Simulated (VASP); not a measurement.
# NbW (P-6m2) in VASP: a series of runs

NbW is run at these levels: PBE, PBE-based screened hybrid with 25 % exact exchange; tasks: single point.

Program: VASP 6.6.1. These are calculated values, not measurements. Logs are shortened: lines on timing, memory, paths and dates and some standing lists are left out, and cuts for length are marked.

### Step 1. The cell of the first run

The structure is hexagonal, space group P-6m2 (No. 187). Conventional cell: a = 2.801 Å, b = 2.801 Å, c = 3.993 Å, α = 90.00°, β = 90.00°, γ = 120.00°. Nb (site symmetry -6m2) has 6 W at 2.57 Å and 6 Nb at 2.80 Å within 3.4 Å. W (site symmetry -6m2) has 6 Nb at 2.57 Å and 6 W at 2.80 Å within 3.4 Å.

The cell was built from a structure type or drawn by symmetry, and may not be a known phase.

### Step 2. Single point, PBE

The input, INCAR:

```
PREC = Accurate
ENCUT = 500
EDIFF = 1E-6
ISMEAR = -1
SIGMA = 0.05
LREAL = False
LASPH = True
NELM = 120
ALGO = Normal
ISIF = 2
LWAVE = False
LCHARG = True
GGA = PE
LELF = True
LVHAR = True
NBANDS = 20
GGA_COMPAT = False
```

The input, KPOINTS:

```
Automatic mesh
0
Gamma
  11 11 7
```

The input, POSCAR:

```
NbW
1.0
    2.8006503100      0.0000000000      0.0000000000
   -1.4003251500      2.4254343100      0.0000000000
    0.0000000000      0.0000000000      3.9932808000
Nb W
1 1
Direct
    0.3333333300      0.6666666700      0.0000000000
    0.6666666700      0.3333333300      0.5000000000
```

Potentials or basis: VASP PAW PBE potentials, release 64 (Nb_sv, W_sv).

The run is started by

```bash
$ cat potpaw_PBE.64/Nb_sv/POTCAR potpaw_PBE.64/W_sv/POTCAR > POTCAR
$ mpirun -np 1 vasp_std > vasp.out
```

OUTCAR:

```text
PREC = Accurate
   ENCUT = 500
   EDIFF = 1E-6
   ISMEAR = -1
   LREAL = False
   LASPH = True
   NELM = 120
   ISIF = 2
   GGA = PE

 ion  position               nearest neighbor table
   1  0.333  0.667  0.000-   2 2.57   2 2.57   2 2.57   2 2.57   2 2.57   2 2.57
   2  0.667  0.333  0.500-   1 2.57   1 2.57   1 2.57   1 2.57   1 2.57   1 2.57

  LATTYP: Found a hexagonal cell.
 ALAT       =     2.8006503100
 C/A-ratio  =     1.4258405577

  Lattice vectors:

 A1 = (   2.8006503100,   0.0000000000,   0.0000000000)
 A2 = (  -1.4003251500,   2.4254343100,   0.0000000000)
 A3 = (   0.0000000000,   0.0000000000,   3.9932808000)

Analysis of symmetry for initial positions (statically):
=====================================================================
 Subroutine PRICEL returns:
 Original cell was already a primitive cell.

 Routine SETGRP: Setting up the symmetry group for a
 hexagonal supercell.

 Subroutine GETGRP returns: Found 12 space group operations
 (whereof 12 operations were pure point group operations)
 out of a pool of 24 trial point group operations.

The static configuration has the point symmetry D_3h.

Analysis of symmetry for dynamics (positions and initial velocities):
=====================================================================
 Subroutine PRICEL returns:
 Original cell was already a primitive cell.

 Routine SETGRP: Setting up the symmetry group for a
 hexagonal supercell.

 Subroutine GETGRP returns: Found 12 space group operations
 (whereof 12 operations were pure point group operations)
 out of a pool of 24 trial point group operations.

The dynamic configuration has the point symmetry D_3h.

 Subroutine INISYM returns: Found 12 space group operations
 (whereof 12 operations are pure point group operations),
 and found     1 'primitive' translations

----------------------------------------------------------------------------------------

                                     Primitive cell

  volume of cell :      27.1255

  direct lattice vectors                    reciprocal lattice vectors
     2.800650310  0.000000000  0.000000000     0.357059929  0.206148646  0.000000000
    -1.400325150  2.425434310  0.000000000     0.000000000  0.412297293  0.000000000
[... 71 lines left out ...]
   dimension x,y,z NGXF=    40 NGYF=   40 NGZF=   60
   ions per type =               1   1
   NGX,Y,Z   is equivalent  to a cutoff of  11.87, 11.87, 12.49 a.u.
   NGXF,Y,Z  is equivalent  to a cutoff of  23.74, 23.74, 24.98 a.u.
 SYSTEM =  unknown system
   PREC   = accura    normal or accurate (medium, high low for compatibility)
   ISTART =      0    job   : 0-new  1-cont  2-samecut
   ICHARG =      2    charge: 1-file 2-atom 10-const
   ISPIN  =      1    spin polarized calculation?
   LNONCOLLINEAR =      F non collinear calculations
   LSORBIT =      F    spin-orbit coupling
   LASPH  =      T    aspherical Exc in radial PAW
   ENCUT  =  500.0 eV  36.75 Ry    6.06 a.u.   5.11  5.11  7.28*2*pi/ulx,y,z
   NELM   =    120;   NELMIN=  2; NELMDL= -5     # of ELM steps
   EDIFF  = 0.1E-05   stopping-criterion for ELM
   LREAL  =      F    real-space projection
[... 7 lines left out ...]
   TEBEG  =    0.0;   TEEND  =   0.0 temperature during run
   PSTRESS=    0.0 pullay stress
   NELECT =      27.0000    total number of electrons
   NUPDOWN=      -1.0000    fix difference up-down
   EMIN   =  10.00;   EMAX   =-10.00  energy-range for DOS
   EFERMI =   0.00;   METHOD = LEGACY
   ISMEAR =    -1;   SIGMA  =   0.05  broadening in eV -4-tet -1-fermi 0-gaus
   EFERMI_NEDOS =   21; number of points for ismear=-14 and -15
   IALGO  =     38    algorithm
   IMIX   =      4    mixing-type and parameters
     AMIX     =   0.40;   BMIX     =  1.00
     AMIX_MAG =   1.60;   BMIX_MAG =  1.00
  volume/ion in A,a.u.               =      13.56        91.53
  Fermi-wavevector in a.u.,A,eV,Ry     =   1.634569  3.088888 36.352274  2.671817
  Thomas-Fermi vector in A             =   2.726186
   LORBIT       =      0    0 simple, 1 ext, 2 COOP (PROOUT), +10 PAW based schemes
   GGA     = PE    functional components
   LHFCALC =     F    Hartree Fock is set to
   AEXX    =    0.0000 exact exchange contribution
   IVDW    =     0    specifies the selected vdW correction
   LEPSILON=     F    determine dielectric tensor
   LRPA    =     F    only Hartree local field effects (RPA)
 non-spin polarized calculation
  energy-cutoff  :      500.00
  volume of cell :       27.13
 maximum number of plane-waves:       700
   NGX = 11   NGY = 11   NGZ = 15

 number of electron      26.9999999 magnetization

 Free energy of the ion-electron system (eV)
  ---------------------------------------------------
  ext. energy  EPLUGINS =         0.00000000
  ---------------------------------------------------
  free energy    TOTEN  =       -20.31266659 eV

  energy without entropy =      -20.30074080  energy(sigma->0) =      -20.30670370

 E-fermi :  14.6605     XC(G=0): -14.2590

 val. band max:       14.6533285490   @ k =   0.2727   0.0909   0.1429
 cond. band min:      14.6871651210   @ k =   0.0909   0.0000   0.0000
 fundamental gap:      0.0338365720
 Fermi energy:        14.6605317500

 k-point     1 :       0.0000    0.0000    0.0000
  band No.  band energies     occupation
      1     -58.4963      2.00000
      2     -39.4899      2.00000
      3     -23.2629      2.00000
      4     -22.3720      2.00000
      5     -22.3720      2.00000
      6     -15.4134      2.00000
[... 541 lines left out ...]
     19      21.6013      0.00000
     20      25.6572      0.00000

 [... further k-points ...]

------------------------ aborting loop because EDIFF is reached ----------------------------------------

  FORCE on cell =-STRESS in cart. coord.  units (eV):
  Direction    XX          YY          ZZ          XY          YZ          ZX
  --------------------------------------------------------------------------------------
  -------------------------------------------------------------------------------------
  Total       14.0157671     14.0157671     16.3946138      0.0000000      0.0000000      0.0000000
  in kB      827.8453284    827.8453246    968.3525955      0.0000017      0.0000000      0.0000000
  external PRESSURE =     874.6810828 kB  Pullay stress =       0.0000000 kB

 VOLUME and BASIS-vectors are now :
 -----------------------------------------------------------------------------
  energy-cutoff  :      500.00
  volume of cell :       27.13
      direct lattice vectors                 reciprocal lattice vectors
     2.800650310  0.000000000  0.000000000     0.357059929  0.206148646  0.000000000
    -1.400325150  2.425434310  0.000000000     0.000000000  0.412297293  0.000000000
     0.000000000  0.000000000  3.993280800     0.000000000  0.000000000  0.250420657

 POSITION                                       TOTAL-FORCE (eV/Angst)
 -----------------------------------------------------------------------------------
     -0.00000      1.61696      0.00000        -0.000000      0.000000      0.000000
      1.40033      0.80848      1.99664         0.000000     -0.000000      0.000000
 -----------------------------------------------------------------------------------
    total drift:                                0.000012     -0.000007     -0.000000

  FREE ENERGIE OF THE ION-ELECTRON SYSTEM (eV)
  ---------------------------------------------------
  free  energy   TOTEN  =       -20.3126665947 eV

  energy  without entropy=      -20.3007407996  energy(sigma->0) =      -20.30670370
```

OSZICAR:

```text
N       E                     dE             d eps       ncg     rms          rms(c)
DAV:   1     0.305699350485E+03    0.30570E+03   -0.15422E+04  2560   0.150E+03
DAV:   2    -0.360866956421E+01   -0.30931E+03   -0.30200E+03  2692   0.538E+02
DAV:   3    -0.201997513114E+02   -0.16591E+02   -0.16011E+02  4540   0.104E+02
DAV:   4    -0.208787315313E+02   -0.67898E+00   -0.67483E+00  3236   0.152E+01
DAV:   5    -0.208978053691E+02   -0.19074E-01   -0.19060E-01  3764   0.239E+00    0.290E+01
DAV:   6    -0.204194871922E+02    0.47832E+00   -0.84113E-01  3456   0.870E+00    0.131E+01
DAV:   7    -0.203629425186E+02    0.56545E-01   -0.10269E+00  3824   0.809E+00    0.288E+00
DAV:   8    -0.203101668843E+02    0.52776E-01   -0.31437E-01  3536   0.342E+00    0.112E+00
DAV:   9    -0.203131225436E+02   -0.29557E-02   -0.30282E-02  2704   0.170E+00    0.238E-01
DAV:  10    -0.203126442451E+02    0.47830E-03   -0.17005E-03  3068   0.428E-01    0.532E-02
DAV:  11    -0.203126635419E+02   -0.19297E-04   -0.22206E-04  3872   0.148E-01    0.419E-02
DAV:  12    -0.203126690271E+02   -0.54852E-05   -0.18758E-05  3248   0.388E-02    0.162E-02
DAV:  13    -0.203126669358E+02    0.20913E-05   -0.18568E-06  1760   0.143E-02    0.189E-03
DAV:  14    -0.203126665947E+02    0.34110E-06   -0.20211E-07  1400   0.565E-03
   1 F= -.20312667E+02 E0= -.20306704E+02  d E =-.119258E-01
```

Run time: 14 s. Hardware: 1 thread of Intel Xeon 6975P-C (Granite Rapids), shared host; peak memory 0.16 GiB.

What came out:

* Free energy: -20.3127 eV
* Pressure: 87.5 GPa
* Band gap on the k mesh: zero (an odd number of electrons rules out a gap without spin polarisation)

Levels at points of the mesh, in eV from the Fermi level:
```csv
k point,band 11,band 12,band 13,band 14,band 15,band 16
"(0.00, 0.00, 0.00)",-1.02,-1.02,0.43,0.43,0.76,0.76
```

Caveat: the cell stands under pressure; spin-orbit coupling is left out, which moves the levels of the heavy elements.

### Step 3. Single point, PBE-based screened hybrid with 25 % exact exchange

This run uses another cell than the first one, of 17.30 Å³/atom.

The input, POSCAR:

```
NbW
1.0
    3.0702419847     -0.0000000032      0.0000000000
   -1.5351209896      2.6589075561      0.0000000000
    0.0000000000      0.0000000000      4.2383190770
Nb W
1 1
Direct
    0.3333333333      0.6666666667      0.0000000000
    0.6666666667      0.3333333333      0.5000000000
```

The input, INCAR.step1:

```
  PREC = Accurate
  ENCUT = 400
  EDIFF = 1E-5
  ISMEAR = -1
  SIGMA = 0.05
  LREAL = False
  LASPH = True
  NELM = 120
  ALGO = Normal
  ISIF = 2
  LWAVE = True
  LCHARG = False
  NBANDS = 20
  GGA = PE
  GGA_COMPAT = False
```

The input, INCAR.step2:

```
  PREC = Accurate
  ENCUT = 400
  EDIFF = 1E-6
  ISMEAR = -1
  SIGMA = 0.05
  LREAL = False
  LASPH = True
  NELM = 120
  ALGO = Normal
  ISIF = 2
  LWAVE = False
  LCHARG = False
  GGA = PE
  LHFCALC = True
  AEXX = 0.25
  HFSCREEN = 0.3
  PRECFOCK = Normal
  NBANDS = 20
  ISTART = 1
  GGA_COMPAT = False
```

The input, KPOINTS:

```
Automatic mesh
0
Gamma
  6 6 4
```

Potentials or basis: VASP PAW PBE potentials, release 64 (Nb_sv, W_sv).

The run is started by

```bash
$ cat potpaw_PBE.64/Nb_sv/POTCAR potpaw_PBE.64/W_sv/POTCAR > POTCAR
$ cp INCAR.step1 INCAR
$ mpirun -np 1 vasp_std > vasp.out
$ cp INCAR.step2 INCAR
$ mpirun -np 1 vasp_std > vasp.out
```

Wall time 41 min (1 thread of Intel Xeon Platinum 8259CL at 2.50GHz (Skylake/Cascade Lake), shared host); peak memory 0.25 GiB.

It converged, with:

| Property | Result |
| --- | --- |
| Free energy | -24.7526 eV |
| Pressure | -0.6 GPa |
| Band gap on the k mesh | zero (an odd number of electrons rules out a gap without spin polarisation) |

Stress tensor (GPa, compression positive):
```
-0.58  0.00  0.00
 0.00 -0.58  0.00
 0.00  0.00 -0.73
```

Levels at points of the mesh, in eV from the Fermi level:
```
           k point  band 9  band 10  band 11  band 12  band 13  band 14  band 15  band 16  band 17  band 18
(0.00, 0.00, 0.00)   -8.71    -5.29    -0.67    -0.67     0.14     0.14     0.94     0.94     1.84     3.00
(0.50, 0.00, 0.00)   -5.12    -4.59    -3.85    -1.85    -1.66     1.05     2.00     4.02     5.19     6.50
(0.00, 0.00, 0.50)   -6.55    -5.00    -1.35    -1.35    -1.13    -1.13    -0.37     0.33     4.22     4.22
(0.50, 0.00, 0.50)   -5.34    -4.72    -2.37    -1.97     0.69     1.07     1.19     1.89     4.50     5.01
```

Caveat: the k points lie up to 0.39 Å⁻¹ apart, too coarse for converged energies and pressures of a metal; the PAW data sets were made with another functional, which shifts forces and pressure a little; spin-orbit coupling is left out, which moves the levels of the heavy elements.
